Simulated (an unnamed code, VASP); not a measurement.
**HfS2: VASP beside the unnamed code**

Wanted: the spread between two codes on one cell, functional and k mesh. Of the first pair: The structure shown is the start of the unnamed-code relaxation below; VASP solves that cell, so the two are compared at the walk's first step.

Program: the unnamed code. Level of theory: plane waves, with VASP 6.6.1 beside it; PBE with D3(BJ). Results are calculated unless marked as measured.

### Step 1. The structure

The structure is trigonal, space group P-3m1 (No. 164). The conventional cell has a = 3.648 Å, b = 3.648 Å, c = 5.974 Å, α = 90.00°, β = 90.00°, γ = 120.00°. S has 3 Hf at 2.56 Å nearest. Nearest to Hf lie 6 S at 2.56 Å. Farther neighbours and most contacts between anions are not listed.

### Step 2. The unnamed code: relaxation, PBE with D3(BJ)

The unnamed code runs on its PAW soft_1 files.

The two programs are compared at the cell with which this relaxation starts, whose forces are those of its first step.

File input.yaml:

```yaml
crystal:
  lattice:
    - [3.6482026146, 0.0, 0.0]
    - [-1.8241013073, 3.1594361425, 0.0]
    - [0.0, 0.0, 5.9735076788]
  atoms:
    - { symbol: S, position: [0.6666666667, 0.3333333333, 0.7552559154] }
    - { symbol: S, position: [0.3333333333, 0.6666666667, 0.2447440846] }
    - { symbol: Hf, position: [0.0, 0.0, 0.0] }
kpoints:
  mp_grid: { grid: [9, 9, 6] }
hamiltonian:
  xc: pbe
  dispersion: d3bj
  pseudopotentials: { kind: paw, paw: { folder: soft_1 } }
scf:
  occupations: { method: gaussian, width: 0.02 }
output:
  forces: true
  stress: true
  eigenvalues: true
relax:
  adjacent_minimum: "off"
  f_tol: 0.001
  max_steps: 60
  cell: { stress_tol: 0.01, fix: [volume] }
```

On the command line:

```sh
dft run input.yaml --threads 4 --pin off --max-ram 10240MiB --backend cpu --events-out ev --progress --plain --runs-dir out
```

Numbers of over 12 decimals in the logs are rounded to 6 here.

The program printed:

```text
Engine: dft, aarch64-unknown-linux-gnu
Pseudopotentials: kind: paw
Pseudopotential: S, paw, valence charge 6, recommended cutoff 420 eV (normal), soft_1/S.paw
Pseudopotential: Hf, paw, valence charge 26, recommended cutoff 420 eV (normal), soft_1/Hf.paw
Functional definition: PBE
  parameter kappa = 0.804
  parameter beta = 0.066725
  exchange = pbe_x(kappa = kappa, mu = beta*pi^2/3)
  correlation = pbe_c(beta = beta)
Crystal: 3 atoms, lattice volume = 68.852 Å³
Basis set: ecut = 420 eV, 1315 PW (Γ), exchange–correlation on 50×50×80 points (8 copies of the dense FFT grid, shifted against one another)
Bands: 23, of which v1, the nominal top of the filled ones, is band 19 counted from 1 (18 counted from 0)
Symmetry: 12 space group operations
Space group: P-3m1 (ITA 164), of the structure as read, at distance tolerance 4.1e-5 Å
k-points: 62 of 486
Non-local potential: S, projectors of the file, l = 0: 2, l = 1: 2, l = 2: 1
Non-local potential: Hf, projectors of the file, l = 0: 3, l = 1: 2, l = 2: 2, l = 3: 3
PAW form: soft (Blöchl's): semilocal exchange-correlation on the pseudo side does not see the compensation charge
PAW one-centre angular grid: S, 110 points (default); XC on 64 Gauss nodes
PAW one-centre angular grid: Hf, 590 points (default); XC on 64 Gauss nodes
Initial density: superposition of atomic densities (chi_scale 0.1, normalization cell, long waves kept (reshape's long-wave potential 0.08 eV rms))
Initial wavefunctions: pseudopotential atomic-orbital guess
Functional: x = pbe(κ = 0.804, μ = 0.219515), c = pbe(β = 0.066725)
SCF iter   1: F=—  HF=-17533.428555 eV  |F-HF|=—  |Δ(HF+E_count)|=         —  Δρ=5.82e-2  dr2=6.73e0  ethr=3.10e-3  ⟨swp⟩=6.1  Hψ=6740  notcnv=0
preconditioner: auto → Resta (q_TF=auto, 2.471 Å⁻¹)  ε∞=5.0  [insulator: Δε(μ)=0.502 eV  Ē_g=12.310 eV  σ=0.020 eV  W_gap=1.00  n_scr=22 (ndim 8)  ℏωp=24.5 eV  f_vac=0.032  D(μ)=0.00/eV (n_scr^D=0)  ε∞_Penn≈5.0]
SCF iter   2: F=—  HF=-17532.157114 eV  |F-HF|=—  |Δ(HF+E_count)|=    1.27e0  Δρ=2.35e-2  dr2=5.97e-1  ethr=3.10e-3  ⟨swp⟩=3.0  Hψ=3300  notcnv=0
SCF iter   3: F=—  HF=-17532.001133 eV  |F-HF|=—  |Δ(HF+E_count)|=   1.56e-1  Δρ=1.16e-2  dr2=1.31e-1  ethr=1.57e-3  ⟨swp⟩=2.0  Hψ=2600  notcnv=0
SCF iter   4: F=—  HF=-17531.978757 eV  |F-HF|=—  |Δ(HF+E_count)|=   2.24e-2  Δρ=5.46e-3  dr2=2.06e-2  ethr=3.44e-4  ⟨swp⟩=2.7  Hψ=2893  notcnv=0
SCF iter   5: F=—  HF=-17531.980319 eV  |F-HF|=—  |Δ(HF+E_count)|=   1.56e-3  Δρ=1.84e-3  dr2=2.60e-3  ethr=5.42e-5  ⟨swp⟩=2.0  Hψ=2584  notcnv=0
SCF iter   6: F=—  HF=-17531.981847 eV  |F-HF|=—  |Δ(HF+E_count)|=   1.53e-3  Δρ=4.47e-4  dr2=1.83e-4  ethr=6.85e-6  ⟨swp⟩=2.0  Hψ=2603  notcnv=0
SCF iter   7: F=—  HF=-17531.982175 eV  |F-HF|=—  |Δ(HF+E_count)|=   3.28e-4  Δρ=1.15e-4  dr2=1.80e-5  ethr=4.80e-7  ⟨swp⟩=2.0  Hψ=2652  notcnv=0
SCF iter   8: F=—  HF=-17531.982234 eV  |F-HF|=—  |Δ(HF+E_count)|=   5.96e-5  Δρ=3.00e-5  dr2=6.86e-7  ethr=4.73e-8  ⟨swp⟩=2.0  Hψ=2359  notcnv=0
SCF iter   9: F=-17531.982236 eV  HF=-17531.982236 eV  |F-HF|=1.64e-7  |Δ(HF+E_count)|=   1.72e-6  Δρ=8.90e-6  dr2=7.67e-8  ethr=2.63e-10  ⟨swp⟩=8.5  Hψ=8101  notcnv=0
SCF 1 converged in 9 iterations: F = -17531.982236 eV  dr2 = 7.67e-8
  greatest PAW one-centre occupation: 0.999 electrons in one spin orbital (limit 2), on the Hf atom at site 2 (counted from 0), in its partial waves of l = 0
relax step   1: F+E_penalty+E_count = -17531.98223634 eV  Δ(F+E_penalty+E_count) = +0.000e0 eV  max|allowed force component| = 2.235e-1 eV/Å  Δτ_max = 0.0000 Å  P = -2.745 GPa  Ω = 68.852 Å³  fix = [volume]  reactions: volume -2.745 GPa  (9 SCF iters, dr2 threshold 1.00e-7 eV, accepted)
[...]
relax step   3: F+E_penalty+E_count = -17531.98773628 eV  Δ(F+E_penalty+E_count) = -5.500e-3 eV  max|allowed force component| = 2.262e-2 eV/Å  Δτ_max = 0.0197 Å  P = -1.591 GPa  Ω = 68.852 Å³  energy of the carried Pulay correction = +4.327e-18 eV  fix = [volume]  reactions: volume -1.591 GPa  (11 SCF iters, accepted)
[...]
relax step   4: F+E_penalty+E_count = -17531.98801857 eV  Δ(F+E_penalty+E_count) = -2.823e-4 eV  max|allowed force component| = 4.962e-4 eV/Å  Δτ_max = 0.0038 Å  P = -1.325 GPa  Ω = 68.852 Å³  energy of the carried Pulay correction = +4.327e-18 eV  fix = [volume]  reactions: volume -1.325 GPa  (5 SCF iters, dr2 threshold 7.81e-8 eV, accepted)
[...]
relax step   5: F+E_penalty+E_count = -17531.98802663 eV  Δ(F+E_penalty+E_count) = -8.055e-6 eV  max|allowed force component| = 4.782e-4 eV/Å  Δτ_max = 0.0000 Å  P = -1.324 GPa  Ω = 68.852 Å³  fix = [volume]  reactions: volume -1.324 GPa  stress off target by 2.59e-3 GPa on what of the cell is left free  SCF on the basis re-selected at this cell (its energy is not comparable with the rows above)  (9 SCF iters)
basis re-selected at this cell: Δ(F+E_penalty+E_count) = -8.055e-6 eV, ΔP = +0.001 GPa vs the last step (what re-selecting the basis moved, of the pressure what is left beyond the Pulay correction that the steps carried, after the strain that the cell walked since its last selection, with what the two solves' SCF thresholds leave and, on support functions, any second-order correction that the steps lacked; it is no measure of the basis error at this ecutwfc). The dense FFT grid was sized anew with the basis: this SCF ran on 25×25×45 points, the steps before it on 25×25×40, so part of this shift can come from that change (see relax.cell in the input reference). [rest of the remark cut]
SCF converged after 9 iterations
Free energy (F): -17531.988027 eV
Harris-Foulkes:  -17531.988027 eV  (|F-HF|=7.28e-12)
Internal energy: -17531.988027 eV  (E = F + TS)
E sigma→0 (E₀):  -17531.988027 eV
Fermi energy:    8.573792 eV
--- Per-component energies (eV) ---
  E_band       = -246.518132
  E_kinetic    = 615.837859
  E_local      = -9662.078018  (includes V_loc(G=0)·N_el)
  E_nonlocal   = 129.993995
  E_hartree    = 4583.909453
  E_xc         = -443.808973
  E_vxc        = -419.439033  (∫ρ·V_xc dr)
  E_paw        = -8914.716020  (= ΣΔE_a)
  E_vpaw       = -78.651931  (= ΣTr[D̂ρ^β])
  E_aug_tail   = 0.000078  (compensation charges beyond the density's cutoff)
  E_ewald      = -3840.169243
  E_disp       = -0.957158  (pairwise vdW)
  E_smearing   = -0.000000  (= −TS)
  E_closure    = 0.000000  (closes the sum)
  Σ components = -17531.988027   (vs F -17531.988027, Δ=0.00e0)
--- Forces (eV/Å), atoms counted from 1 ---
  atom   1  S      0.00000000     0.00000000    -0.00047815
  atom   2  S     -0.00000000     0.00000000     0.00047815
  atom   3  Hf     0.00000000    -0.00000000     0.00000000
  max |Σ_I F_I| component: 1.85e-17 eV/Å
--- Stress (GPa, compression-positive) ---
       -1.322892       0.000000       0.000000
        0.000000      -1.322892       0.000000
        0.000000       0.000000      -1.326773
  P = ⅓ Tr σ = -1.3242 GPa (-13.242 kbar)
--- Band table (eV; the first three rows and the last of 62) ---
  k-point 0: bands = [... 15 lower, 5.3179, 7.9663, 7.9864, 7.9864, 10.0334, 10.0334, 10.6235, 13.4601]
  k-point 1: bands = [... 15 lower, 5.3254, 7.5645, 7.9604, 7.9604, 10.0252, 10.0252, 10.7378, 13.5409]
  k-point 2: bands = [... 15 lower, 5.3407, 6.7809, 7.9091, 7.9091, 10.0088, 10.0088, 10.8659, 13.7120]
  k-point 61: bands = [... 15 lower, 4.4045, 5.9199, 6.2214, 6.2214, 10.8334, 11.3933, 11.3933, 14.2372]
--- Relaxed structure (4 steps of the walk, 3 accepted, 1 SCFs on fresh bases) ---
  F+E_penalty+E_count = -17531.98802663 eV   max|allowed force component| = 4.782e-4 eV/Å   (the final SCF, on the basis selected at the relaxed cell)
  cell:  # Å, volume = 68.8522 Å³
    - [3.631815, 0, 2.110301217625242e-18]
    - [-1.815908, 3.145244, -1.0551506088126208e-18]
    - [3.4553729218356103e-18, 0, 6.027536]
  atoms:
    - { symbol: S, position: [0.666667, 0.333333, 0.759200] }
    - { symbol: S, position: [0.333333, 0.666667, 0.240800] }
    - { symbol: Hf, position: [0, 0, 0.0] }
```

The job ended after 8.9 s (4 threads of Arm Neoverse V1, shared host; peak memory 0.43 GiB).

The column dr2 measures how far the density is from self-consistency, as an energy; F and HF (Harris–Foulkes) agree once it is small.

### Step 3. VASP: single point, PBE with D3(BJ), start cell, pair 1

The same cell, functional, mesh and smearing now go to VASP, with its own data sets.

Lines of VASP's logs that name or quote its potential files are left out.

File INCAR:

```
SYSTEM = HfS2
PREC = Accurate
ENCUT = 400
EDIFF = 1E-06
NELM = 120
ISMEAR = 0
SIGMA = 0.02
LREAL = .FALSE.
ALGO = Normal
GGA = PE
IVDW = 12
NBANDS = 17
LASPH = .TRUE.
LORBIT = 11
LWAVE = .FALSE.
LCHARG = .FALSE.
ISIF = 2
GGA_COMPAT = .FALSE.
EFERMI = MIDGAP
KPAR = 2
```

File POSCAR:

```
HfS2
1.0
    3.6482030000      0.0000000000      0.0000000000
   -1.8241010000      3.1594360000      0.0000000000
    0.0000000000      0.0000000000      5.9735080000
S Hf
2 1
Direct
    0.6666666667      0.3333333333      0.7552558731
    0.3333333333      0.6666666667      0.2447441269
    0.0000000000      0.0000000000      0.0000000000
```

File KPOINTS:

```
Automatic mesh
0
Gamma
9 9 6
0 0 0
```

The projector-augmented-wave data sets are S and Hf_pv (PBE family, release 64).

On the command line:

```sh
mpirun -np 2 vasp_std
```

The program printed:

```text
[banner, memory and clock lines left out]
running    2 mpi-ranks, on    1 nodes
 distrk:  each k-point on    1 cores,    2 groups
 distr:  one band on    1 cores,    1 groups

 POSCAR found type information on POSCAR S Hf
 POSCAR found :  2 types and       3 ions
 LDA part: xc-table for (Slater+PW92), standard interpolation
 POSCAR, INCAR and KPOINTS ok, starting setup
 FFT: planning ... GRIDC
 FFT: planning ... GRID_SOFT
 FFT: planning ... GRID
 WAVECAR not read
 entering main loop
       N       E                     dE             d eps       ncg     rms          rms(c)
DAV:   1     0.797162780858E+02    0.79716E+02   -0.96125E+03  2132   0.934E+02
DAV:   2    -0.201390621731E+02   -0.99855E+02   -0.97194E+02  2781   0.214E+02
DAV:   3    -0.247139869110E+02   -0.45749E+01   -0.45626E+01  2813   0.422E+01
DAV:   4    -0.247683448473E+02   -0.54358E-01   -0.54325E-01  2953   0.541E+00
DAV:   5    -0.247695191505E+02   -0.11743E-02   -0.11741E-02  2942   0.718E-01    0.471E+01
DAV:   6    -0.229930402088E+02    0.17765E+01   -0.49822E+00  2450   0.107E+01    0.358E+01
DAV:   7    -0.229459236864E+02    0.47117E-01   -0.15611E+00  2868   0.725E+00    0.392E+00
DAV:   8    -0.229003743176E+02    0.45549E-01   -0.21846E-01  2527   0.267E+00    0.165E+00
DAV:   9    -0.228967878930E+02    0.35864E-02   -0.26155E-02  2760   0.958E-01    0.649E-01
DAV:  10    -0.228969397455E+02   -0.15185E-03   -0.32516E-03  2642   0.305E-01    0.293E-01
DAV:  11    -0.228970018280E+02   -0.62082E-04   -0.98769E-05  2786   0.734E-02    0.180E-01
DAV:  12    -0.228969990726E+02    0.27554E-05   -0.29036E-05  2621   0.286E-02    0.275E-02
DAV:  13    -0.228970014568E+02   -0.23842E-05   -0.64363E-06  2691   0.144E-02    0.643E-03
DAV:  14    -0.228970015949E+02   -0.13809E-06   -0.57676E-07  1908   0.475E-03
   1 F= -.23854845E+02 E0= -.23854845E+02  d E =0.000000E+00
```

Hardware: 2 MPI ranks of Intel Xeon Platinum 8488C (Sapphire Rapids), shared host.

From OUTCAR (step 3):

```text
ion  position               nearest neighbor table
   1  0.667  0.333  0.755-   3 2.56   3 2.56   3 2.56
   2  0.333  0.667  0.245-   3 2.56   3 2.56   3 2.56
   3  0.000  0.000  0.000-   2 2.56   1 2.56   2 2.56   1 2.56   1 2.56   2 2.56

  LATTYP: Found a hexagonal cell.
 ALAT       =     3.6482030000
 C/A-ratio  =     1.6373836653

 Subroutine GETGRP returns: Found 12 space group operations
 (whereof 12 operations were pure point group operations)

The static configuration has the point symmetry D_3d.

 Found     62 irreducible k-points:

   k-points           NKPTS =     62   k-points in BZ     NKDIM =     62   number of bands    NBANDS=     17

   dimension x,y,z NGX =    24 NGY =   24 NGZ =   40
   dimension x,y,z NGXF=    48 NGYF=   48 NGZF=   80

   ENCUT  =  400.0 eV  29.40 Ry    5.42 a.u.   5.95  5.95  9.74*2*pi/ulx,y,z

   NELECT =      22.0000    total number of electrons

 k-points in reciprocal lattice and weights: Automatic mesh
   0.00000000  0.00000000  0.00000000       0.002
   0.11111111  0.00000000  0.00000000       0.012
   0.22222222 -0.00000000  0.00000000       0.012
   0.33333333 -0.00000000  0.00000000       0.012
   0.44444444 -0.00000000  0.00000000       0.012
   0.11111111  0.11111111  0.00000000       0.012
   0.22222222  0.11111111  0.00000000       0.025
   0.33333333  0.11111111  0.00000000       0.025
   0.44444444  0.11111111  0.00000000       0.012
[...]
0.33333333  0.22222222  0.50000000       0.025
   0.33333333  0.33333333  0.50000000       0.004

 average (electrostatic) potential at core
       1 -87.4254       2 -87.4254       3 -39.5948

 E-fermi :   3.5809

 k-point     1 :       0.0000    0.0000    0.0000
  band No.  band energies     occupation
    ...
      7       0.3757      2.00000
      8       0.3757      2.00000
      9       2.9613      2.00000
     10       2.9613      2.00000
     11       3.0134      2.00000
     12       5.0264      0.00000
     13       5.0264      0.00000
     14       5.5806      0.00000
     15       8.3488      0.00000
     16       8.3488      0.00000
    ...

 k-point     2 :       0.1111    0.0000    0.0000
  band No.  band energies     occupation
    ...
      7       0.2069      2.00000
      8       0.4459      2.00000
      9       2.1244      2.00000
     10       2.6413      2.00000
     11       3.0262      2.00000
     12       5.0183      0.00000
     13       5.4118      0.00000
     14       5.8040      0.00000
     15       7.9914      0.00000
     16       8.3354      0.00000
    ...

 k-point     3 :       0.2222   -0.0000    0.0000
  band No.  band energies     occupation
    ...
      7      -0.0574      2.00000
      8       0.5958      2.00000
      9       0.7258      2.00000
     10       2.1368      2.00000
     11       2.7162      2.00000
     12       4.7286      0.00000
     13       6.0631      0.00000
     14       6.2976      0.00000
     15       8.2555      0.00000
     16       8.4916      0.00000
    ...

 Edisp (eV)   -0.95784

  Total      -1.47594    -1.47594    -1.31731    -0.00000     0.00000     0.00000
  in kB     -34.34475   -34.34474   -30.65358    -0.00001     0.00000     0.00000
  external pressure =      -33.11 kB  Pullay stress =        0.00 kB

  energy-cutoff  :      400.00
  volume of cell :       68.85
      direct lattice vectors                 reciprocal lattice vectors
     3.648203000  0.000000000  0.000000000     0.274107554  0.158256050  0.000000000
    -1.824101000  3.159436000  0.000000000     0.000000000  0.316512188  0.000000000
     0.000000000  0.000000000  5.973508000     0.000000000  0.000000000  0.167405819

 POSITION                                       TOTAL-FORCE (eV/Angst)
 -----------------------------------------------------------------------------------
      1.82410      1.05315      4.51153         0.000000     -0.000000      0.287839
      0.00000      2.10629      1.46198        -0.000000      0.000000     -0.287839
      0.00000      0.00000      0.00000        -0.000000      0.000000      0.000000
 -----------------------------------------------------------------------------------
    total drift:                               -0.000000      0.000000     -0.000000

  FREE ENERGIE OF THE ION-ELECTRON SYSTEM (eV)
  ---------------------------------------------------
  free  energy   TOTEN  =       -23.8548452726 eV

  energy  without entropy=      -23.8548452726  energy(sigma->0) =      -23.85484527

 total charge
# of ion       s       p       d       tot
------------------------------------------
    1        1.342   2.417   0.000   3.759
    2        1.342   2.417   0.000   3.759
    3        0.306   6.503   1.405   8.215
--------------------------------------------------
tot          2.991  11.337   1.405  15.733

[... 3 further parts left out ...]
```

The run ends at a pressure of -3.31 GPa, with forces up to 0.29 eV/Å.

### Step 4. Differences

Known differences besides the potentials themselves: the data sets hold 38 valence electrons in the unnamed code (on its PAW soft_1 files) and 22 in VASP; the cutoff is 420 eV in the unnamed code and 400 eV in VASP. Total energies have different zeros and are not compared.

Forces (eV/Å; atoms numbered as in POSCAR):

| atom | unnamed code x, y, z | VASP x, y, z |
| --- | --- | --- |
| S1 | 0.000, 0.000, 0.223 | 0.000, 0.000, 0.288 |
| S2 | 0.000, 0.000, -0.223 | 0.000, 0.000, -0.288 |
| Hf3 | 0.000, 0.000, 0.000 | 0.000, 0.000, 0.000 |

The forces differ by 30 meV/Å r.m.s., which is 22.4 % of the r.m.s. force of 0.136 eV/Å (both taken over all components).

### Step 5. What the set-up changes

Further runs change the set-up of one program: the unnamed code's method, potentials or start, or VASP's data sets, cutoff or form of LDA. The table gives that difference for each run.

| run | r.m.s. force difference (meV/Å) |
| --- | --- |
| as above | 30 |
| VASP with the data sets S and Hf_sv and a cutoff of 520 eV | 25 |

### Step 6. The unnamed code: relaxation, PBE with D3(BJ)

This run makes the geometry at which the two programs are then compared.

The structure compared here is the end of the unnamed-code relaxation.

This is the run of step 2 again, met here at its other cell.

### Step 7. VASP: single point, PBE with D3(BJ), cell relaxed in part, pair 2

The same cell, functional, mesh and smearing now go to VASP, with its own data sets.

INCAR: that of step 3 with these lines changed.

```diff
@@ -2,3 +2,3 @@
 PREC = Accurate
-ENCUT = 400
+ENCUT = 500
 EDIFF = 1E-06
```

File POSCAR:

```
HfS2
1.0
    3.6318153403      0.0000000000      0.0000000000
   -1.8159076701      3.1452443465      0.0000000000
    0.0000000000      0.0000000000      6.0275359517
S Hf
2 1
Direct
    0.6666666667      0.3333333333      0.7591997244
    0.3333333333      0.6666666667      0.2408002756
    0.0000000000      0.0000000000      0.0000000000
```

KPOINTS is that of step 3.

On the command line:

```sh
mpirun -np 2 vasp_std
```

The program printed:

```text
[... set-up lines as in an earlier step ...]
 entering main loop
       N       E                     dE             d eps       ncg     rms          rms(c)
DAV:   1     0.918946660777E+02    0.91895E+02   -0.10812E+04  2116   0.111E+03
DAV:   2    -0.193502516703E+02   -0.11124E+03   -0.10793E+03  2802   0.238E+02
DAV:   3    -0.246753989509E+02   -0.53251E+01   -0.53109E+01  2863   0.462E+01
DAV:   4    -0.247397695366E+02   -0.64371E-01   -0.64339E-01  2932   0.589E+00
[...]
DAV:  12    -0.229083629040E+02    0.23431E-05   -0.30941E-05  2632   0.300E-02    0.283E-02
DAV:  13    -0.229083655923E+02   -0.26883E-05   -0.64391E-06  2680   0.148E-02    0.796E-03
DAV:  14    -0.229083658178E+02   -0.22548E-06   -0.66867E-07  2035   0.525E-03
   1 F= -.23865267E+02 E0= -.23865267E+02  d E =0.000000E+00
```

From OUTCAR (step 7):

```text
 Edisp (eV)   -0.95690

  Total      -0.83202    -0.83202    -0.78396    -0.00000     0.00000    -0.00000
  in kB     -19.36083   -19.36083   -18.24261    -0.00000     0.00000    -0.00000
  external pressure =      -18.99 kB  Pullay stress =        0.00 kB

 POSITION                                       TOTAL-FORCE (eV/Angst)
 -----------------------------------------------------------------------------------
      1.81591      1.04841      4.57610        -0.000000      0.000000      0.067288
     -0.00000      2.09683      1.45143         0.000000     -0.000000     -0.067288
      0.00000      0.00000      0.00000         0.000000      0.000000     -0.000000
 -----------------------------------------------------------------------------------
    total drift:                                0.000000     -0.000000     -0.000000

  FREE ENERGIE OF THE ION-ELECTRON SYSTEM (eV)
  ---------------------------------------------------
  free  energy   TOTEN  =       -23.8652665886 eV

  energy  without entropy=      -23.8652665886  energy(sigma->0) =      -23.86526659

[... 1 part as in an earlier step ...]

[... 2 further parts left out ...]
[key lines of the parts left out:]
E-fermi :   3.5395
```

The run ends at a pressure of -1.90 GPa, with forces up to 0.067 eV/Å.

(Part 1 of 2 ends here.)

[Lines on the potential files, build, host, timing and source positions are cut from VASP's logs without a mark.]

[Logs are printed without paths, hosts, clocks, repeated set-up lines and the standing remarks that a program may print on its own settings, such as how far it seeks lower states.]

[Hosts, paths, dates, database ids (printed as entryN), source tags and the programs' standing remarks are cut or masked in the printed files.]

[VASP runs that did not converge can be left out without a line of their own.]
